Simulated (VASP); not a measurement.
# Ba3PbO (Pm-3m) in VASP: a series of runs, part 2 of 2

VASP 6.6.1.

## 3. Single point, PBEsol

Contents of INCAR:

```
SYSTEM = Ba3PbO
  PREC = Accurate
  ENCUT = 520
  EDIFF = 1E-6
  ISMEAR = -1
  SIGMA = 0.15
  LREAL = .False.
  LASPH = .True.
  NELM = 60
  ALGO = Normal
  ISIF = 2
  LWAVE = .False.
  LCHARG = .True.
  GGA = PS
  LELF = .True.
  LVHAR = .True.
  NBANDS = 33
```

Contents of KPOINTS:

```
regular mesh
0
Gamma
  4 4 4
  0 0 0
```

Contents of POSCAR:

```
Ba3PbO
1.0
    5.4590000000      0.0000000000      0.0000000000
    0.0000000000      5.4590000000      0.0000000000
    0.0000000000      0.0000000000      5.4590000000
Ba Pb O
3 1 1
Direct
    0.0000000000      0.5000000000      0.5000000000
    0.5000000000      0.0000000000      0.5000000000
    0.5000000000      0.5000000000      0.0000000000
    0.0000000000      0.0000000000      0.0000000000
    0.5000000000      0.5000000000      0.5000000000
```

Potentials or basis: VASP PAW PBE potentials, release 64 (Ba_sv, Pb_d, O).

Launch:

```bash
$ cat potpaw_PBE.64/Ba_sv/POTCAR potpaw_PBE.64/Pb_d/POTCAR potpaw_PBE.64/O/POTCAR > POTCAR
$ mpirun -np 1 vasp_std > vasp.out
```

OUTCAR:

```text
SYSTEM = Ba3PbO
   PREC = Accurate
   ENCUT = 520
   EDIFF = 1E-6
   ISMEAR = -1
   LREAL = .False.
   LASPH = .True.
   NELM = 60
   ISIF = 2
   GGA = PS

 ion  position               nearest neighbor table
   1  0.000  0.500  0.500-   5 2.73   5 2.73   4 3.86   2 3.86   3 3.86   4 3.86   2 3.86   4 3.86
                             4 3.86   2 3.86   3 3.86   3 3.86   3 3.86   2 3.86
   2  0.500  0.000  0.500-   5 2.73   5 2.73   4 3.86   1 3.86   3 3.86   4 3.86   1 3.86   3 3.86
                             3 3.86   3 3.86   1 3.86   4 3.86   4 3.86   1 3.86
   3  0.500  0.500  0.000-   5 2.73   5 2.73   4 3.86   1 3.86   1 3.86   2 3.86   2 3.86   2 3.86
                             4 3.86   2 3.86   1 3.86   4 3.86   1 3.86   4 3.86
   4  0.000  0.000  0.000-   1 3.86   2 3.86   3 3.86   1 3.86   2 3.86   1 3.86   3 3.86   1 3.86
                             2 3.86   3 3.86   2 3.86   3 3.86
   5  0.500  0.500  0.500-   1 2.73   2 2.73   3 2.73   3 2.73   2 2.73   1 2.73

  LATTYP: Found a simple cubic cell.
 ALAT       =     5.4590000000

  Lattice vectors:

 A1 = (   5.4590000000,   0.0000000000,   0.0000000000)
 A2 = (   0.0000000000,   5.4590000000,   0.0000000000)
 A3 = (   0.0000000000,   0.0000000000,   5.4590000000)
[... 169 lines left out ...]
 cond. band min:       3.8262343173   @ k =   0.0000   0.0000   0.0000
 fundamental gap:      0.2468630387
 Fermi energy:         3.7693474221

 k-point     1 :       0.0000    0.0000    0.0000
  band No.  band energies     occupation
      1     -24.6546      2.00000
      2     -24.3912      2.00000
      3     -24.3912      2.00000
      4     -13.8338      2.00000
      5     -12.1171      2.00000
      6     -12.1171      2.00000
[... 349 lines left out ...]
     32       5.8895      0.00000
     33       8.0025      0.00000

------------------------ aborting loop because EDIFF is reached ----------------------------------------

  FORCE on cell =-STRESS in cart. coord.  units (eV):
  Direction    XX          YY          ZZ          XY          YZ          ZX
  --------------------------------------------------------------------------------------
  -------------------------------------------------------------------------------------
  Total       -0.2719832     -0.2719832     -0.2719832      0.0000000      0.0000000     -0.0000000
  in kB       -2.6786341     -2.6786341     -2.6786341      0.0000000      0.0000000     -0.0000000
  external PRESSURE =      -2.6786341 kB  Pullay stress =       0.0000000 kB

 VOLUME and BASIS-vectors are now :
 -----------------------------------------------------------------------------
  energy-cutoff  :      520.00
  volume of cell :      162.68
      direct lattice vectors                 reciprocal lattice vectors
     5.459000000  0.000000000  0.000000000     0.183183733  0.000000000  0.000000000
     0.000000000  5.459000000  0.000000000     0.000000000  0.183183733  0.000000000
     0.000000000  0.000000000  5.459000000     0.000000000  0.000000000  0.183183733

 POSITION                                       TOTAL-FORCE (eV/Angst)
 -----------------------------------------------------------------------------------
      0.00000      2.72950      2.72950         0.000000      0.000000      0.000000
      2.72950      0.00000      2.72950         0.000000      0.000000      0.000000
      2.72950      2.72950      0.00000         0.000000      0.000000      0.000000
      0.00000      0.00000      0.00000         0.000000      0.000000      0.000000
      2.72950      2.72950      2.72950         0.000000      0.000000      0.000000
 -----------------------------------------------------------------------------------
    total drift:                                0.000000     -0.000000     -0.000000

  FREE ENERGIE OF THE ION-ELECTRON SYSTEM (eV)
  ---------------------------------------------------
  free  energy   TOTEN  =       -22.6696020656 eV

  energy  without entropy=      -22.5690790441  energy(sigma->0) =      -22.61934055
```

OSZICAR:

```text
N       E                     dE             d eps       ncg     rms          rms(c)
DAV:   1     0.495662929854E+03    0.49566E+03   -0.22354E+04   660   0.142E+03
DAV:   2     0.277185637416E+02   -0.46794E+03   -0.43787E+03   795   0.354E+02
DAV:   3    -0.233503946862E+02   -0.51069E+02   -0.50026E+02   902   0.131E+02
DAV:   4    -0.256609023388E+02   -0.23105E+01   -0.22999E+01  1016   0.247E+01
DAV:   5    -0.257425810666E+02   -0.81679E-01   -0.81645E-01   879   0.440E+00    0.104E+01
DAV:   6    -0.228634753696E+02    0.28791E+01   -0.16761E+01   780   0.142E+01    0.616E+00
DAV:   7    -0.227480910077E+02    0.11538E+00   -0.16663E+00   839   0.504E+00    0.291E+00
DAV:   8    -0.226708220456E+02    0.77269E-01   -0.25334E-01   774   0.268E+00    0.525E-01
DAV:   9    -0.226693913913E+02    0.14307E-02   -0.40491E-02   967   0.742E-01    0.206E-01
DAV:  10    -0.226699550664E+02   -0.56368E-03   -0.10552E-02   814   0.441E-01    0.123E-01
DAV:  11    -0.226696049572E+02    0.35011E-03   -0.27885E-03   852   0.197E-01    0.231E-02
DAV:  12    -0.226696027251E+02    0.22321E-05   -0.22752E-04   768   0.636E-02    0.779E-03
DAV:  13    -0.226696018876E+02    0.83753E-06   -0.14619E-05   974   0.216E-02    0.411E-03
DAV:  14    -0.226696020656E+02   -0.17807E-06   -0.31182E-06   685   0.689E-03
   1 F= -.22669602E+02 E0= -.22619341E+02  d E =-.100523E+00
```

Run time: 56 s. Hardware: 1 thread of AMD EPYC 7R43 (Zen 3), shared host; peak memory 0.24 GiB.

Results:

```
Free energy            : -22.6696 eV
Pressure               : -0.3 GPa
Band gap on the k mesh : zero (filled and empty bands touch)
```

Levels at points of the mesh, in eV from the Fermi level:
| k point | band 23 | band 24 | band 25 | band 26 | band 27 | band 28 |
| --- | --- | --- | --- | --- | --- | --- |
| (0.00, 0.00, 0.00) | -0.24 | -0.24 | 0.06 | 0.06 | 0.06 | 0.50 |
| (0.50, 0.00, 0.00) | -2.26 | -0.67 | -0.67 | 0.45 | 1.20 | 2.06 |
| (0.50, 0.50, 0.00) | -1.34 | -1.34 | -1.21 | 1.68 | 1.68 | 2.22 |
| (0.50, 0.50, 0.50) | -0.19 | -0.19 | -0.19 | 0.89 | 0.89 | 0.89 |

Caveat: the PAW data sets were made with another functional, which shifts forces and pressure a little; spin-orbit coupling is left out, which moves the levels of the heavy elements.
